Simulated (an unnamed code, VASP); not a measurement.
# Cross-check of WS2 (Tungstenite) between VASP and the unnamed code, part 3 of 3

Aim: how closely do two programs agree when they are given the same cell, functional and k mesh? The cell is taken from a series of runs on this material, whose earlier steps may have relaxed, scaled, displaced or heated it; both programs get it as it stands.

VASP 6.6.1 and the unnamed code.

So far: Starting point; the unnamed code: zone-centre phonons, LDA; VASP: zone-centre phonons, LDA.

**3. VASP: zone-centre phonons, LDA (continued)**

Level of this step: LDA, no spin polarisation; plane waves and PAW (W, S) (VASP).

Numbers of over 12 decimals in the logs are rounded to 6 here.

From OUTCAR (step 3):

```text
ion  position               nearest neighbor table
   1  0.333  0.667  0.250-   4 2.39   6 2.39   4 2.39   6 2.39   4 2.39   6 2.39
   2  0.667  0.333  0.750-   3 2.39   5 2.39   3 2.39   5 2.39   3 2.39   5 2.39
   3  0.333  0.667  0.621-   2 2.39   2 2.39   2 2.39
   4  0.667  0.333  0.121-   1 2.39   1 2.39   1 2.39
   5  0.333  0.667  0.879-   2 2.39   2 2.39   2 2.39
   6  0.667  0.333  0.379-   1 2.39   1 2.39   1 2.39

  LATTYP: Found a hexagonal cell.
 ALAT       =     3.1267261795
 C/A-ratio  =     3.8922262697

 Subroutine GETGRP returns: Found 24 space group operations
 (whereof 12 operations were pure point group operations)

The static configuration has the point symmetry D_3d.
 The point group associated with its full space group is D_6h.

 Found     14 irreducible k-points:

   k-points           NKPTS =     14   k-points in BZ     NKDIM =     14   number of bands    NBANDS=     24

   dimension x,y,z NGX =    28 NGY =   28 NGZ =   98
   dimension x,y,z NGXF=    56 NGYF=   56 NGZF=  196

   ENCUT  =  600.0 eV  44.10 Ry    6.64 a.u.   6.24  6.24 24.31*2*pi/ulx,y,z

   NELECT =      36.0000    total number of electrons

 k-points in reciprocal lattice and weights: Automatic mesh
   0.00000000  0.00000000  0.00000000       0.014
   0.16666667  0.00000000  0.00000000       0.083
   0.33333333 -0.00000000  0.00000000       0.083
   0.50000000  0.00000000  0.00000000       0.042
   0.16666667  0.16666667  0.00000000       0.083
   0.33333333  0.16666667  0.00000000       0.167
   0.33333333  0.33333333  0.00000000       0.028
   0.00000000  0.00000000  0.50000000       0.014
   0.16666667  0.00000000  0.50000000       0.083
[...]
0.33333333  0.16666667  0.50000000       0.167
   0.33333333  0.33333333  0.50000000       0.028

 average (electrostatic) potential at core
       1 -39.8814       2 -39.8814       3 -85.8621       4 -85.8621       5 -85.8621
       6 -85.8621

  Total       -0.3582652     -0.3582652     -0.5510011     -0.0000000      0.0000000     -0.0000000
  in kB       -5.5707923     -5.5707923     -8.5677107     -0.0000000      0.0000000     -0.0000000
  external PRESSURE =      -6.5697651 kB  Pullay stress =       0.0000000 kB

  energy-cutoff  :      600.00
  volume of cell :      103.04
      direct lattice vectors                 reciprocal lattice vectors
     3.126726179  0.000000000  0.000000000     0.319823337  0.184650090  0.000000000
    -1.563363090  2.707824302  0.000000000     0.000000000  0.369300179  0.000000000
     0.000000000  0.000000000 12.169925774     0.000000000  0.000000000  0.082169770

 POSITION                                       TOTAL-FORCE (eV/Angst)
 -----------------------------------------------------------------------------------
      0.00000      1.80522      3.04248        -0.000000      0.000000     -0.000000
      1.56336      0.90261      9.12744        -0.000000      0.000000     -0.000000
      0.00000      1.80522      7.56210        -0.000000      0.000000      0.084194
      1.56336      0.90261      1.47714         0.000000     -0.000000      0.084194
      0.00000      1.80522     10.69279         0.000000      0.000000     -0.084194
[...]
2     0.00000     0.39241    -0.00000
    3    -0.00000     0.00000     0.27781

 Eigenvectors and eigenvalues of the dynamical matrix
 ----------------------------------------------------

   1 f  =   13.245953 THz    83.226780 2PiTHz  441.837446 cm-1    54.780837 meV
             X         Y         Z           dx          dy          dz
      0.000000  1.805216  3.042481    -0.000000   -0.000000   -0.353122
      1.563363  0.902608  9.127444     0.000000    0.000000    0.353122
      0.000000  1.805216  7.562100    -0.000000   -0.000000   -0.433189
      1.563363  0.902608  1.477137     0.000000    0.000000    0.433189
      0.000000  1.805216 10.692789     0.000000   -0.000000   -0.433189
      1.563363  0.902608  4.607826     0.000000    0.000000    0.433189

   2 f  =   13.110000 THz    82.372556 2PiTHz  437.302512 cm-1    54.218577 meV
             X         Y         Z           dx          dy          dz
      0.000000  1.805216  3.042481     0.000000   -0.000000    0.359568
      1.563363  0.902608  9.127444     0.000000    0.000000    0.359568
      0.000000  1.805216  7.562100    -0.000000   -0.000000   -0.430529
      1.563363  0.902608  1.477137    -0.000000    0.000000   -0.430529
      0.000000  1.805216 10.692789    -0.000000   -0.000000   -0.430529
      1.563363  0.902608  4.607826    -0.000000    0.000000   -0.430529

   3 f  =   12.759767 THz    80.171978 2PiTHz  425.619999 cm-1    52.770131 meV
             X         Y         Z           dx          dy          dz
      0.000000  1.805216  3.042481     0.000000   -0.000000    0.000000
      1.563363  0.902608  9.127444     0.000000   -0.000000    0.000000
      0.000000  1.805216  7.562100    -0.000000    0.000000   -0.500000
      1.563363  0.902608  1.477137    -0.000000    0.000000   -0.500000
      0.000000  1.805216 10.692789    -0.000000    0.000000    0.500000
      1.563363  0.902608  4.607826    -0.000000    0.000000    0.500000

   4 f  =   12.651743 THz    79.493245 2PiTHz  422.016719 cm-1    52.323381 meV
             X         Y         Z           dx          dy          dz
      0.000000  1.805216  3.042481     0.000000    0.000000    0.000000
      1.563363  0.902608  9.127444    -0.000000    0.000000   -0.000000
      0.000000  1.805216  7.562100     0.000000   -0.000000    0.500000
      1.563363  0.902608  1.477137    -0.000000   -0.000000   -0.500000
      0.000000  1.805216 10.692789     0.000000   -0.000000   -0.500000
      1.563363  0.902608  4.607826    -0.000000   -0.000000    0.500000

   5 f  =   10.748372 THz    67.534011 2PiTHz  358.527088 cm-1    44.451674 meV
             X         Y         Z           dx          dy          dz
      0.000000  1.805216  3.042481     0.303559    0.188073   -0.000000
      1.563363  0.902608  9.127444    -0.303559   -0.188073    0.000000
      0.000000  1.805216  7.562100     0.366852    0.227287    0.000000
      1.563363  0.902608  1.477137    -0.366852   -0.227287    0.000000
      0.000000  1.805216 10.692789     0.366852    0.227287   -0.000000
      1.563363  0.902608  4.607826    -0.366852   -0.227287   -0.000000

   6 f  =   10.748372 THz    67.534011 2PiTHz  358.527088 cm-1    44.451674 meV
             X         Y         Z           dx          dy          dz
      0.000000  1.805216  3.042481    -0.188073    0.303559   -0.000000
      1.563363  0.902608  9.127444     0.188073   -0.303559   -0.000000
      0.000000  1.805216  7.562100    -0.227287    0.366852   -0.000000
      1.563363  0.902608  1.477137     0.227287   -0.366852   -0.000000
      0.000000  1.805216 10.692789    -0.227287    0.366852   -0.000000
      1.563363  0.902608  4.607826     0.227287   -0.366852   -0.000000

   7 f  =   10.744320 THz    67.508552 2PiTHz  358.391928 cm-1    44.434916 meV
             X         Y         Z           dx          dy          dz
      0.000000  1.805216  3.042481    -0.305683   -0.189388   -0.000000
      1.563363  0.902608  9.127444    -0.305683   -0.189388   -0.000000
      0.000000  1.805216  7.562100     0.365970    0.226740    0.000000
      1.563363  0.902608  1.477137     0.365970    0.226740   -0.000000
      0.000000  1.805216 10.692789     0.365970    0.226740   -0.000000
      1.563363  0.902608  4.607826     0.365970    0.226740   -0.000000

   8 f  =   10.744320 THz    67.508552 2PiTHz  358.391928 cm-1    44.434916 meV
             X         Y         Z           dx          dy          dz
      0.000000  1.805216  3.042481     0.189388   -0.305683   -0.000000
      1.563363  0.902608  9.127444     0.189388   -0.305683    0.000000
      0.000000  1.805216  7.562100    -0.226740    0.365970    0.000000
      1.563363  0.902608  1.477137    -0.226740    0.365970    0.000000
      0.000000  1.805216 10.692789    -0.226740    0.365970   -0.000000
      1.563363  0.902608  4.607826    -0.226740    0.365970   -0.000000

   9 f  =    9.020467 THz    56.677268 2PiTHz  300.890406 cm-1    37.305639 meV
             X         Y         Z           dx          dy          dz
      0.000000  1.805216  3.042481     0.000000    0.000000   -0.000000
      1.563363  0.902608  9.127444    -0.000000    0.000000    0.000000
      0.000000  1.805216  7.562100     0.425036    0.263333   -0.000000
      1.563363  0.902608  1.477137     0.425036    0.263333   -0.000000
      0.000000  1.805216 10.692789    -0.425036   -0.263333   -0.000000
      1.563363  0.902608  4.607826    -0.425036   -0.263333   -0.000000

  10 f  =    9.020467 THz    56.677268 2PiTHz  300.890406 cm-1    37.305639 meV
             X         Y         Z           dx          dy          dz
      0.000000  1.805216  3.042481     0.000000   -0.000000    0.000000
      1.563363  0.902608  9.127444     0.000000    0.000000    0.000000
      0.000000  1.805216  7.562100    -0.263333    0.425036    0.000000
      1.563363  0.902608  1.477137    -0.263333    0.425036    0.000000
      0.000000  1.805216 10.692789     0.263333   -0.425036    0.000000
      1.563363  0.902608  4.607826     0.263333   -0.425036    0.000000

  11 f  =    8.931434 THz    56.117853 2PiTHz  297.920559 cm-1    36.937425 meV
             X         Y         Z           dx          dy          dz
      0.000000  1.805216  3.042481     0.000000    0.000000    0.000000
      1.563363  0.902608  9.127444     0.000000    0.000000    0.000000
      0.000000  1.805216  7.562100    -0.425036   -0.263334    0.000000
      1.563363  0.902608  1.477137     0.425036    0.263334    0.000000
      0.000000  1.805216 10.692789     0.425036    0.263334   -0.000000
      1.563363  0.902608  4.607826    -0.425036   -0.263334    0.000000

  12 f  =    8.931434 THz    56.117853 2PiTHz  297.920559 cm-1    36.937425 meV
             X         Y         Z           dx          dy          dz
      0.000000  1.805216  3.042481    -0.000000   -0.000000   -0.000000
      1.563363  0.902608  9.127444     0.000000    0.000000   -0.000000
      0.000000  1.805216  7.562100    -0.263334    0.425036   -0.000000
      1.563363  0.902608  1.477137     0.263334   -0.425036   -0.000000
      0.000000  1.805216 10.692789     0.263334   -0.425036   -0.000000
      1.563363  0.902608  4.607826    -0.263334    0.425036   -0.000000

  13 f  =    1.289330 THz     8.101096 2PiTHz   43.007404 cm-1     5.332236 meV
             X         Y         Z           dx          dy          dz
      0.000000  1.805216  3.042481     0.000000   -0.000000    0.612622
      1.563363  0.902608  9.127444    -0.000000    0.000000   -0.612622
      0.000000  1.805216  7.562100    -0.000000    0.000000   -0.249695
      1.563363  0.902608  1.477137     0.000000   -0.000000    0.249695
      0.000000  1.805216 10.692789    -0.000000    0.000000   -0.249695
      1.563363  0.902608  4.607826     0.000000   -0.000000    0.249695
    [... 43 further lines ...]
      0.000000  1.805216 10.692789     0.000000   -0.000000   -0.254253
      1.563363  0.902608  4.607826     0.000000   -0.000000   -0.254253

 MACROSCOPIC STATIC DIELECTRIC TENSOR IONIC CONTRIBUTION
 ------------------------------------------------------
           0.096331     0.000000     0.000000
           0.000000     0.096331    -0.000000
           0.000000    -0.000000     0.032430
 ------------------------------------------------------

 ELASTIC MODULI CONTR FROM IONIC RELAXATION (kBar)
 Direction    XX          YY          ZZ          XY          YZ          ZX
 --------------------------------------------------------------------------------
 XX        -525.2945   -347.9181  -1129.9049     -0.0000     -0.0000      0.0000
 YY        -347.9181   -525.2945  -1129.9049     -0.0000      0.0000      0.0000
 ZZ       -1129.9049  -1129.9049  -2924.1102     -0.0000      0.0000      0.0000
 XY          -0.0000     -0.0000     -0.0000    -88.6882      0.0000     -0.0000
 YZ          -0.0000      0.0000      0.0000      0.0000  -1541.5340     -0.0000
 ZX           0.0000      0.0000      0.0000     -0.0000     -0.0000  -1289.6834
 --------------------------------------------------------------------------------

 PIEZOELECTRIC TENSOR IONIC CONTR  for field in x, y, z        (C/m^2)
          XX          YY          ZZ          XY          YZ          ZX
  --------------------------------------------------------------------------------
  x    -0.00000     0.00000     0.00000    -0.00000    -0.00000     0.00000
  y    -0.00000    -0.00000     0.00000     0.00000    -0.00000    -0.00000
  z     0.00000     0.00000     0.00000    -0.00000    -0.00000     0.00000
```

This run has no spin polarisation, so a moment on W, if there is one, isn't seen. The dielectric response converges more slowly with the mesh than energies do, so tensor and charges may still move on a finer one. The data set W keeps the semicore shell frozen, which is cheaper and a little less accurate.

**4. Differences**

Known differences besides the potentials themselves: fixed occupations in the unnamed code, narrow Gaussian smearing in VASP; VASP's response is taken on the typed mesh, the unnamed code refines its own for the field response alone; the data sets hold 52 valence electrons in the unnamed code (on its default PAW (the set named soft_2) files) and 36 in VASP; the cutoff is 260 eV in the unnamed code and 600 eV in VASP; VASP's log shows a relativistic correction to its local exchange, the unnamed code's none; the unnamed code's log warns that its cutoff lies below the recommended one. Total energies have different zeros and are not compared.

Compared:

| quantity | unnamed code | VASP | difference |
| --- | --- | --- | --- |
| ε∞ xx | 14.05 | 14.59 | -3.68 % |
| ε∞ yy | 14.05 | 14.59 | -3.68 % |
| ε∞ zz | 6.79 | 6.86 | -0.99 % |
| Born charge of W1 (mean of the diagonal) (e) | -0.66 | -0.71 | +0.05 |
| Born charge of S3 (mean of the diagonal) (e) | 0.33 | 0.35 | -0.03 |
| optical mode 1 to 2 (cm⁻¹) | 28.3 | 28.2 | +0.1 |
| optical mode 3 (cm⁻¹) | 44.8 | 43.0 | +1.8 |
| optical mode 4 to 5 (cm⁻¹) | 295.3 | 297.9 | -0.89 % |
| optical mode 6 to 7 (cm⁻¹) | 297.8 | 300.9 | -1.04 % |
| optical mode 8 to 11 (cm⁻¹) | 355.2 | 358.4 | -0.90 % |
| optical mode 12 (cm⁻¹) | 416.9 | 422.0 | -1.21 % |
| optical mode 13 (cm⁻¹) | 420.9 | 425.6 | -1.10 % |
| optical mode 14 (cm⁻¹) | 435.1 | 437.3 | -0.51 % |
| optical mode 15 (cm⁻¹) | 438.7 | 441.8 | -0.72 % |

Modes are paired by rising frequency, not by their patterns, so a pair may set unlike modes beside each other; they are those without the splitting of longitudinal modes.

**5. What came out**

```
r.m.s. difference of the optical zone-centre modes, each program's sorted by frequency (zone-centre phonons, LDA) : 3.1 cm⁻¹
difference in ε∞ xx (zone-centre phonons, LDA)                                                                    : -3.7 %
```

**Reading.** The r.m.s. difference of the optical zone-centre modes, each program's sorted by frequency is 3.1 cm⁻¹ (zone-centre phonons, LDA). The data sets hold unlike numbers of valence electrons (52 in the unnamed code and 36 in VASP), so part of the differences may come from the potentials. Among the rows given in per cent, the largest difference of the zone-centre phonons, LDA pair is in ε∞ xx, -3.7 %. Such differences can come from data sets, numerical settings and the points named under the comparisons, not from the functional's error against experiment.

Measured cost of the runs behind these results (LDA, WS2, 6 atoms, k-mesh 6×6×2), on shared hosts:

| program | run | cutoff | hardware | wall time |
| --- | --- | --- | --- | --- |
| VASP | DFPT phonons and dielectric response | 600 eV | 2 MPI ranks of Intel Xeon Platinum 8375C at 2.90GHz (Ice Lake) | not given |
| unnamed code | DFPT phonons | 260 eV | 8 threads of Intel Xeon Platinum 8488C (Sapphire Rapids) | 20 s |

[Lines on the potential files, build, host, timing and source positions are cut from VASP's logs without a mark.]

[Logs are printed without paths, hosts, clocks, repeated set-up lines and the standing remarks that a program may print on its own settings, such as how far it seeks lower states.]

[Hosts, paths, dates, database ids (printed as entryN), source tags and the programs' standing remarks are cut or masked in the printed files.]

[VASP runs that did not converge can be left out without a line of their own.]
